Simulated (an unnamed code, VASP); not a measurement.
# InP in two plane-wave programs

Wanted: the spread between two codes on one cell, functional and k mesh.

Calculated with the unnamed code; plane waves, with VASP 6.6.1 beside it; relaxation of cell and atoms at r2SCAN with rVV10 and relaxation of cell and atoms at HSE06.

### 1. The structure

It takes space group F-43m (No. 216, cubic). Conventional cell: a = 5.869 Å, b = 5.869 Å, c = 5.869 Å, α = 90.00°, β = 90.00°, γ = 90.00°. In has 4 P at 2.54 Å nearest. Nearest to P lie 4 In at 2.54 Å. Farther neighbours are not listed.

### 2. VASP: relaxation of cell and atoms, r2SCAN with rVV10

The relaxed volume is the usual yardstick between codes: its relative difference is about their pressure difference at one cell divided by the bulk modulus.

Lines of VASP's logs that name or quote its potential files are left out.

Input file INCAR:

```
SYSTEM = InP
PREC = Accurate
ENCUT = 450
EDIFF = 1E-07
NELM = 100
ISMEAR = 0
SIGMA = 0.03
LREAL = .FALSE.
ALGO = Normal
METAGGA = R2SCAN
LUSE_VDW = .TRUE.
IVDW_NL = 2
BPARAM = 11.95
CPARAM = 0.0093
LASPH = .TRUE.
NBANDS = 15
LORBIT = 11
LWAVE = .FALSE.
LCHARG = .FALSE.
KPAR = 2
IBRION = 2
NSW = 50
ISIF = 3
EDIFFG = -0.002
```

Input file POSCAR:

```
InP
1.0
    0.0000000000      2.9343500000      2.9343500000
    2.9343500000      0.0000000000      2.9343500000
    2.9343500000      2.9343500000      0.0000000000
In P
1 1
Direct
    0.0000000000      0.0000000000      0.0000000000
    0.7500000000      0.7500000000      0.7500000000
```

Input file KPOINTS:

```
Automatic mesh
0
Gamma
6 6 6
0 0 0
```

The projector-augmented-wave data sets are In_d and P (PBE family, release 64).

On the command line:

```
> mpirun -np 2 vasp_std
```

Numbers of over 12 decimals in the logs are rounded to 6 here.

What it wrote:

```text
[banner, memory and clock lines left out]
running    2 mpi-ranks, on    1 nodes
 distrk:  each k-point on    1 cores,    2 groups
 distr:  one band on    1 cores,    1 groups

 POSCAR found type information on POSCAR InP
 POSCAR found :  2 types and       2 ions
|                                                                             |
|               ----> ADVICE to this user running VASP <----                  |
|                                                                             |
|     You have switched on vdW-DFT.                                           |
|     This routine was written and supplied by Jiri Klimes. We recommend      |
|     that you carefully read and cite the following publications:            |
|       J. Klimes, D.R. Bowler, A. Michelides                                 |
|          J. Phys.: Cond Matt. 22 022201 (2010)                              |
|       J. Klimes, D.R. Bowler, A. Michelides                                 |
|          Phys. Rev. B. 83, 195131 (2011)                                    |
|     and references therein.                                                 |
|                                                                             |

|                                                                             |
|               ----> ADVICE to this user running VASP <----                  |
|                                                                             |
|     You enforced a specific xc type in the INCAR file but a different       |
|     [... a line on the potential file left out ...]
|     I HOPE YOU KNOW WHAT YOU ARE DOING!                                     |
|                                                                             |

 LDA part: xc-table for (None), standard interpolation
 POSCAR, INCAR and KPOINTS ok, starting setup
 FFT: planning ... GRIDC
 FFT: planning ... GRID_SOFT
 FFT: planning ... GRID
 WAVECAR not read
 entering main loop
       N       E                     dE             d eps       ncg     rms          rms(c)
Total rVV10 correction in eV:      0.4575812    20.0131699
Total rVV10 correction in eV:      0.4575812    20.0131699
DAV:   1     0.799361483151E+02    0.79936E+02   -0.78337E+03   480   0.120E+03
DAV:   2    -0.281221832631E+02   -0.10806E+03   -0.10321E+03   501   0.286E+02
DAV:   3    -0.352212133945E+02   -0.70990E+01   -0.70615E+01   634   0.779E+01
DAV:   4    -0.354012320081E+02   -0.18002E+00   -0.17996E+00   626   0.132E+01
DAV:   5    -0.354091771529E+02   -0.79451E-02   -0.79448E-02   720   0.234E+00    0.753E+00
Total rVV10 correction in eV:      0.4650624    20.0131706
Total rVV10 correction in eV:      0.4650624    20.0131706
DAV:   6    -0.318094937420E+02    0.35997E+01   -0.16966E+00   620   0.305E+01    0.395E+00
Total rVV10 correction in eV:      0.4746831    20.0131706
Total rVV10 correction in eV:      0.4746831    20.0131706
DAV:   7    -0.317911522103E+02    0.18342E-01   -0.27254E-01   557   0.410E+00    0.247E+00
Total rVV10 correction in eV:      0.4796832    20.0131706
Total rVV10 correction in eV:      0.4796832    20.0131706
DAV:   8    -0.317993278760E+02   -0.81757E-02   -0.17544E-02   662   0.125E+00    0.109E+00
Total rVV10 correction in eV:      0.4823406    20.0131706
Total rVV10 correction in eV:      0.4823406    20.0131706
DAV:   9    -0.318003969098E+02   -0.10690E-02   -0.23195E-03   575   0.403E-01    0.960E-02
Total rVV10 correction in eV:      0.4823994    20.0131706
Total rVV10 correction in eV:      0.4823994    20.0131706
DAV:  10    -0.318003980347E+02   -0.11249E-05   -0.38859E-04   683   0.215E-01    0.144E-01
Total rVV10 correction in eV:      0.4825625    20.0131706
Total rVV10 correction in eV:      0.4825625    20.0131706
DAV:  11    -0.318004200979E+02   -0.22063E-04   -0.33866E-05   663   0.423E-02    0.114E-01
Total rVV10 correction in eV:      0.4826872    20.0131706
Total rVV10 correction in eV:      0.4826872    20.0131706
DAV:  12    -0.318004146727E+02    0.54251E-05   -0.38969E-05   599   0.969E-02    0.860E-02
Total rVV10 correction in eV:      0.4826581    20.0131706
Total rVV10 correction in eV:      0.4826581    20.0131706
DAV:  13    -0.318004143454E+02    0.32738E-06   -0.25423E-06   634   0.165E-02    0.481E-02
Total rVV10 correction in eV:      0.4826613    20.0131706
Total rVV10 correction in eV:      0.4826613    20.0131706
DAV:  14    -0.318004143715E+02   -0.26193E-07   -0.12622E-07   504   0.494E-03
Total rVV10 correction in eV:      0.4826674    20.0131706
Total rVV10 correction in eV:      0.4826674    20.0131706
Total rVV10 correction in eV:      0.4826708    20.0131706
Total rVV10 correction in eV:      0.4826708    20.0131706
   1 F= -.31800414E+02 E0= -.31800414E+02  d E =-.318004E+02
[...]
2 F= -.31800832E+02 E0= -.31800832E+02  d E =-.417938E-03
[...]
3 F= -.31801272E+02 E0= -.31801272E+02  d E =-.858098E-03
 curvature:  -0.30 expect dE=-0.771E-06 dE for cont linesearch -0.771E-06
 ZBRENT: interpolating
 opt :   0.5876  next Energy=   -31.801273 (dE=-0.859E-03)
 bond charge predicted
       N       E                     dE             d eps       ncg     rms          rms(c)
Total rVV10 correction in eV:      0.4844920    20.0131702
Total rVV10 correction in eV:      0.4844920    20.0131702
DAV:   1    -0.318012846568E+02   -0.12194E-04   -0.27737E-04   613   0.341E-01    0.260E-02
Total rVV10 correction in eV:      0.4845265    20.0131702
Total rVV10 correction in eV:      0.4845265    20.0131702
DAV:   2    -0.318012752284E+02    0.94284E-05   -0.19207E-05   592   0.105E-01    0.834E-03
Total rVV10 correction in eV:      0.4845476    20.0131702
Total rVV10 correction in eV:      0.4845476    20.0131702
DAV:   3    -0.318012733811E+02    0.18473E-05   -0.41059E-06   641   0.471E-02    0.715E-03
Total rVV10 correction in eV:      0.4845473    20.0131702
Total rVV10 correction in eV:      0.4845473    20.0131702
DAV:   4    -0.318012734521E+02   -0.70975E-07   -0.26467E-07   459   0.474E-03
Total rVV10 correction in eV:      0.4845591    20.0131702
Total rVV10 correction in eV:      0.4845591    20.0131702
Total rVV10 correction in eV:      0.4845473    20.0131702
Total rVV10 correction in eV:      0.4845473    20.0131702
   4 F= -.31801273E+02 E0= -.31801273E+02  d E =-.859081E-03
 curvature:  -0.32 expect dE=-0.994E-07 dE for cont linesearch -0.994E-07
 trial: gam= 0.00000 g(F)=  0.881E-45 g(S)=  0.314E-06 ort =-0.313E-04 (trialstep = 0.918E+00)
 search vector abs. value=  0.314E-06
 reached required accuracy - stopping structural energy minimisation
```

From OUTCAR (step 2):

```text
ion  position               nearest neighbor table
   1  0.000  0.000  0.000-   2 2.54   2 2.54   2 2.54   2 2.54
   2  0.750  0.750  0.750-   1 2.54   1 2.54   1 2.54   1 2.54

  LATTYP: Found a face centered cubic cell.
 ALAT       =     5.8687000000

 Subroutine GETGRP returns: Found 24 space group operations
 (whereof 24 operations were pure point group operations)

The static configuration has the point symmetry T_d .

 Found     16 irreducible k-points:

   k-points           NKPTS =     16   k-points in BZ     NKDIM =     16   number of bands    NBANDS=     15

   dimension x,y,z NGX =    30 NGY =   30 NGZ =   30
   dimension x,y,z NGXF=    60 NGYF=   60 NGZF=   60

   ENCUT  =  450.0 eV  33.07 Ry    5.75 a.u.   7.18  7.18  7.18*2*pi/ulx,y,z

   NELECT =      18.0000    total number of electrons

 k-points in reciprocal lattice and weights: Automatic mesh
   0.00000000  0.00000000  0.00000000       0.005
   0.16666667  0.00000000  0.00000000       0.037
   0.33333333  0.00000000  0.00000000       0.037
   0.50000000  0.00000000  0.00000000       0.019
   0.16666667  0.16666667  0.00000000       0.028
   0.33333333  0.16666667  0.00000000       0.111
   0.50000000  0.16666667  0.00000000       0.111
  -0.33333333  0.16666667  0.00000000       0.111
  -0.16666667  0.16666667  0.00000000       0.056
[...]
-0.33333333  0.33333333  0.16666667       0.111
  -0.33333333  0.50000000  0.16666667       0.056

 average (electrostatic) potential at core
       1-101.3464       2 -85.8834

 E-fermi :   5.0406

 k-point     1 :       0.0000    0.0000    0.0000
  band No.  band energies     occupation
    ...
      5      -9.5814      2.00000
      6      -7.0542      2.00000
      7       4.8664      2.00000
      8       4.8664      2.00000
      9       4.8664      2.00000
     10       5.9309      0.00000
     11       9.2876      0.00000
     12       9.2876      0.00000
     13       9.2876      0.00000
     14      13.8241      0.00000
    ...

 k-point     2 :       0.1667    0.0000    0.0000
  band No.  band energies     occupation
    ...
      5      -9.5809      2.00000
      6      -6.7293      2.00000
      7       2.6971      2.00000
      8       4.5578      2.00000
      9       4.5578      2.00000
     10       6.9881      0.00000
     11       9.6866      0.00000
     12       9.7384      0.00000
     13       9.7384      0.00000
     14      13.8887      0.00000
    ...

 k-point     3 :       0.3333    0.0000    0.0000
  band No.  band energies     occupation
    ...
      5      -9.5748      2.00000
      6      -5.8967      2.00000
      7       0.2325      2.00000
      8       4.0748      2.00000
      9       4.0748      2.00000
     10       6.8309      0.00000
     11      10.0701      0.00000
     12      10.0701      0.00000
     13      11.5112      0.00000
     14      14.1425      0.00000
    ...

  Total       -0.0020816     -0.0020816     -0.0020816     -0.0000000      0.0000000     -0.0000000
  in kB       -0.0654214     -0.0654214     -0.0654214     -0.0000000      0.0000000     -0.0000000
  external PRESSURE =      -0.0654214 kB  Pullay stress =       0.0000000 kB

  energy-cutoff  :      450.00
  volume of cell :       50.98
      direct lattice vectors                 reciprocal lattice vectors
    -0.000000000  2.942989351  2.942989351    -0.169895280  0.169895280  0.169895280
     2.942989351 -0.000000000  2.942989351     0.169895280 -0.169895280  0.169895280
     2.942989351  2.942989351 -0.000000000     0.169895280  0.169895280 -0.169895280

 POSITION                                       TOTAL-FORCE (eV/Angst)
 -----------------------------------------------------------------------------------
      5.88598      2.94299      2.94299         0.000000      0.000000      0.000000
      4.41448      4.41448      4.41448        -0.000000     -0.000000     -0.000000
 -----------------------------------------------------------------------------------
    total drift:                                0.000002      0.000002      0.000002

  FREE ENERGIE OF THE ION-ELECTRON SYSTEM (eV)
  ---------------------------------------------------
  free  energy   TOTEN  =       -31.8012734521 eV

  energy  without entropy=      -31.8012734521  energy(sigma->0) =      -31.80127345

 reached required accuracy - stopping structural energy minimisation

 total charge
# of ion       s       p       d       tot
------------------------------------------
    1        0.814   0.791   9.901  11.506
    2        1.016   1.509   0.000   2.525
--------------------------------------------------
tot          1.830   2.300   9.901  14.031

[... 3 further parts left out ...]
```

CONTCAR:

```
InP
   1.00000000000000
    -0.0000000000000000    2.9429893508188920    2.9429893508188920
     2.9429893508188920   -0.0000000000000000    2.9429893508188920
     2.9429893508188920    2.9429893508188920   -0.0000000000000000
  In              P
     1     1
Direct
     0.0000000000000000    1.0000000000000000    1.0000000000000000
     0.7500000000000000    0.7500000000000000    0.7500000000000000
```

### 3. The unnamed code: relaxation of cell and atoms, r2SCAN with rVV10

The unnamed code runs on its default PAW (the set named soft_2) files.

The same cell, functional, mesh and smearing now go to the unnamed code, which takes its cutoff from its data sets.

Input file input.yaml:

```yaml
crystal:
  lattice:
    - [0.0, 2.93435, 2.93435]
    - [2.93435, 0.0, 2.93435]
    - [2.93435, 2.93435, 0.0]
  atoms:
    - { symbol: In, position: [0.0, 0.0, 0.0] }
    - { symbol: P, position: [0.75, 0.75, 0.75] }
hamiltonian:
  xc: r2scan
  pseudopotentials: { kind: paw }
  dispersion: rvv10
kpoints:
  mp_grid: { grid: [6, 6, 6] }
scf:
  occupations: { method: gaussian, width: 0.03 }
relax:
  f_tol: 0.01
  max_steps: 60
  cell: { stress_tol: 0.05 }
output:
  forces: true
  stress: true
```

On the command line:

```
> dft run input.yaml --threads 4 --pin off --max-ram 9216MiB --backend cpu --events-out ev --progress --plain --runs-dir out
```

What it wrote:

```text
Engine: dft, x86_64-unknown-linux-gnu
Pseudopotentials: kind: paw
Pseudopotential: In, paw, valence charge 13, recommended cutoff 500 eV (meta_gga), In.paw
Pseudopotential: P, paw, valence charge 5, recommended cutoff 500 eV (meta_gga), P.paw
Functional definition: r2SCAN+rVV10
  parameter k0 = 0.174
  parameter k1 = 0.065
  parameter a1 = 4.9479
  exchange = r2scan_x(k0 = k0, k1 = k1, a1 = a1)
  correlation = r2scan_c + rvv10(11.95, 0.0093)
Crystal: 2 atoms, lattice volume = 50.532 Å³
Basis set: ecut = 500 eV, 1243 PW (Γ), exchange–correlation on 144×144×144 points (64 copies of the dense FFT grid, shifted against one another)
Bands: 13, of which v1, the nominal top of the filled ones, is band 9 counted from 1 (8 counted from 0)
Symmetry: 24 space group operations
Space group: F-43m (ITA 216), of the structure as read, at distance tolerance 3.7e-5 Å
k-points: 16 of 216 (time reversal used)
Non-local potential: In, projectors of the file, l = 0: 2, l = 1: 2, l = 2: 2, l = 3: 2
Non-local potential: P, projectors of the file, l = 0: 2, l = 1: 2, l = 2: 2
PAW form: soft (Blöchl's): semilocal exchange-correlation on the pseudo side does not see the compensation charge
rVV10 density: all electrons in the spheres
PAW frozen core: In, regenerated for the run's functional (the file was generated under x = pbe(κ = 0.804, μ = 0.219515), c = pbe(β = 0.066725))
PAW frozen core: P, regenerated for the run's functional (the file was generated under x = pbe(κ = 0.804, μ = 0.219515), c = pbe(β = 0.066725))
PAW one-centre angular grid: In, 590 points (default); XC on 289 of its mesh's 2783 points in the sphere
PAW one-centre angular grid: P, 302 points (default); XC on 160 Gauss nodes
Initial density: superposition of atomic densities (neutral atoms: chi_scale 0, normalization atom), corrected by the library's trained network
Initial wavefunctions: pseudopotential atomic-orbital guess
Functional: x = r2scan, c = r2scan + rvv10(b = 11.95, C = 0.0093); τ floored in thin density (d = 2e-4 eV/Å³)
SCF iter   1: F=—  HF=-6369.299072 eV  |F-HF|=—  |Δ(HF+E_count)|=         —  Δρ=6.87e-3  dr2=2.02e-2  dr2_τ=1.08e-2  ethr=1.77e-3  ⟨swp⟩=6.2  Hψ=1427  notcnv=0
preconditioner: auto → none  [insulator: Δε(μ)=1.044 eV  Ē_g=15.499 eV  σ=0.030 eV  W_gap=1.00  n_scr=14 (ndim 8)  ℏωp=22.2 eV  f_vac=0.020  D(μ)=0.00/eV (n_scr^D=0)  ε∞_Penn≈3.0]
SCF iter   2: F=—  HF=-6369.306135 eV  |F-HF|=—  |Δ(HF+E_count)|=   7.06e-3  Δρ=1.88e-3  dr2=2.18e-3  dr2_τ=1.20e-4  ethr=1.12e-4  ⟨swp⟩=3.0  Hψ=599  notcnv=0
SCF iter   3: F=—  HF=-6369.306033 eV  |F-HF|=—  |Δ(HF+E_count)|=   1.02e-4  Δρ=1.13e-3  dr2=3.95e-4  dr2_τ=1.05e-5  ethr=1.21e-5  ⟨swp⟩=3.0  Hψ=363  notcnv=0
SCF iter   4: F=—  HF=-6369.306113 eV  |F-HF|=—  |Δ(HF+E_count)|=   8.03e-5  Δρ=4.12e-4  dr2=5.51e-5  dr2_τ=1.02e-6  ethr=2.20e-6  ⟨swp⟩=1.2  Hψ=217  notcnv=0
SCF iter   5: F=—  HF=-6369.306129 eV  |F-HF|=—  |Δ(HF+E_count)|=   1.59e-5  Δρ=6.96e-5  dr2=1.86e-6  dr2_τ=4.57e-8  ethr=3.06e-7  ⟨swp⟩=2.1  Hψ=261  notcnv=0
SCF iter   6: F=-6369.306129 eV  HF=-6369.306129 eV  |F-HF|=1.29e-9  |Δ(HF+E_count)|=   3.25e-7  Δρ=1.30e-5  dr2=5.65e-8  dr2_τ=1.10e-9  ethr=5.56e-10  ⟨swp⟩=4.1  Hψ=880  notcnv=0
SCF 1 converged in 6 iterations: F = -6369.306129 eV  dr2 = 5.65e-8
  greatest PAW one-centre occupation: 0.981 electrons in one spin orbital (limit 2), on the In atom at site 0 (counted from 0), in its partial waves of l = 2
relax step   1: F+E_penalty+E_count = -6369.30612926 eV  Δ(F+E_penalty+E_count) = +0.000e0 eV  max|allowed force component| = 2.405e-16 eV/Å  Δτ_max = 0.0000 Å  P = +0.635 GPa  Ω = 50.532 Å³  (6 SCF iters, dr2 threshold 1.00e-7 eV, accepted)
[...]
relax step   2: F+E_penalty+E_count = -6369.30690654 eV  Δ(F+E_penalty+E_count) = -7.773e-4 eV  max|allowed force component| = 7.401e-17 eV/Å  Δτ_max = 0.0000 Å  P = -0.143 GPa  Ω = 51.080 Å³  energy of the carried Pulay correction = -5.126e-5 eV  (5 SCF iters, dr2 threshold 2.00e-7 eV, accepted)
[...]
relax step   3: F+E_penalty+E_count = -6369.30696191 eV  Δ(F+E_penalty+E_count) = -5.537e-5 eV  max|allowed force component| = 7.864e-17 eV/Å  Δτ_max = 0.0000 Å  P = -0.002 GPa  Ω = 50.978 Å³  energy of the carried Pulay correction = -4.180e-5 eV  (4 SCF iters, dr2 threshold 5.10e-8 eV, accepted)
[...]
relax step   4: F+E_penalty+E_count = -6369.30700473 eV  Δ(F+E_penalty+E_count) = -4.282e-5 eV  max|allowed force component| = 8.095e-17 eV/Å  Δτ_max = 0.0000 Å  P = -0.001 GPa  Ω = 50.978 Å³  stress off target by 1.25e-3 GPa  SCF on the basis re-selected at this cell (its energy is not comparable with the rows above)  (5 SCF iters)
basis re-selected at this cell: Δ(F+E_penalty+E_count) = -4.282e-5 eV, ΔP = +0.001 GPa vs the last step (what re-selecting the basis moved, of the pressure what is left beyond the Pulay correction that the steps carried, after the strain that the cell walked since its last selection, with what the two solves' SCF thresholds leave and, on support functions, any second-order correction that the steps lacked; it is no m [...]
SCF converged after 5 iterations
Free energy (F): -6369.307005 eV
Harris-Foulkes:  -6369.307005 eV  (|F-HF|=1.36e-11)
Internal energy: -6369.307005 eV  (E = F + TS)
E sigma→0 (E₀):  -6369.307005 eV
Fermi energy:    7.178106 eV
--- Per-component energies (eV) ---
  E_band       = -64.151289
  E_kinetic    = 312.862302
  E_local      = -1406.774506  (includes V_loc(G=0)·N_el)
  E_nonlocal   = 401.424800
  E_hartree    = 555.642804
  E_xc         = -256.428965
  E_vxc        = -170.732481  (∫ρ·V_xc dr)
  E_paw        = -4761.370536  (= ΣΔE_a)
  E_vpaw       = -322.424194  (= ΣTr[D̂ρ^β])
  E_aug_tail   = 0.000008  (compensation charges beyond the density's cutoff)
  E_vtau       = 10.207004  (kinetic-family band-sum trace: ∫τ·v_τ [+ j·A + Jᵃ·Aᵃ] dr)
  E_ewald      = -1215.537616
  E_core_change = 0.874704  (= ΣΔE_core)
  E_smearing   = -0.000000  (= −TS)
  E_closure    = -0.000000  (closes the sum)
  Σ components = -6369.307005   (vs F -6369.307005, Δ=0.00e0)
--- Forces (eV/Å), atoms counted from 1 ---
  atom   1  In    -0.00000000     0.00000000     0.00000000
  atom   2  P      0.00000000    -0.00000000    -0.00000000
  max |Σ_I F_I| component: 5.09e-17 eV/Å
--- Stress (GPa, compression-positive) ---
       -0.001252      -0.000000       0.000000
       -0.000000      -0.001252       0.000000
        0.000000       0.000000      -0.001252
  P = ⅓ Tr σ = -0.0013 GPa (-0.013 kbar)
--- Relaxed structure (3 steps of the walk, 3 accepted, 1 SCFs on fresh bases) ---
  F+E_penalty+E_count = -6369.30700473 eV   max|allowed force component| = 8.095e-17 eV/Å   (the final SCF, on the basis selected at the relaxed cell)
  cell:  # Å, volume = 50.9783 Å³
    - [0, 2.942966, 2.942966]
    - [2.942966, 0, 2.942966]
    - [2.942966, 2.942966, 0]
  atoms:
    - { symbol: In, position: [0, 0, 0] }
    - { symbol: P, position: [0.75, 0.75, 0.75] }
```

Elapsed: 8.2 s, on 4 threads of Intel Xeon Platinum 8488C (Sapphire Rapids), shared host; peak memory 0.6 GiB; 26 s of CPU time.

### 4. Comparison

Known differences besides the PAW data sets themselves: VASP keeps PBE cores, the unnamed code makes them for the functional; both relaxations stop at a tolerance, which leaves soft axes loose, and VASP keeps its plane-wave basis; the cutoff is 500 eV in the unnamed code and 450 eV in VASP; the unnamed code adds a Pulay correction to the stress that steers its cell, VASP none. Total energies have different zeros and are not compared.

Both answers:

```csv
quantity,unnamed code,VASP,difference
volume (Å³),50.98,50.98,+0.00 %
"edge a after relaxation, in the typed setting (Å)",4.162,4.162,+0.00 %
```

The walks stopped with 0.00 GPa left in the unnamed code and -0.01 GPa in VASP; each walk ends within a tolerance, so the volume difference is uncertain by about these residues over the bulk modulus, most in soft cells.

(Continued in part 2 of 2.)

[Lines on the potential files, build, host, timing and source positions are cut from VASP's logs without a mark.]

[Logs are printed without paths, hosts, clocks, repeated set-up lines and the standing remarks that a program may print on its own settings, such as how far it seeks lower states.]

[Hosts, paths, dates, database ids (printed as entryN), source tags and the programs' standing remarks are cut or masked in the printed files.]
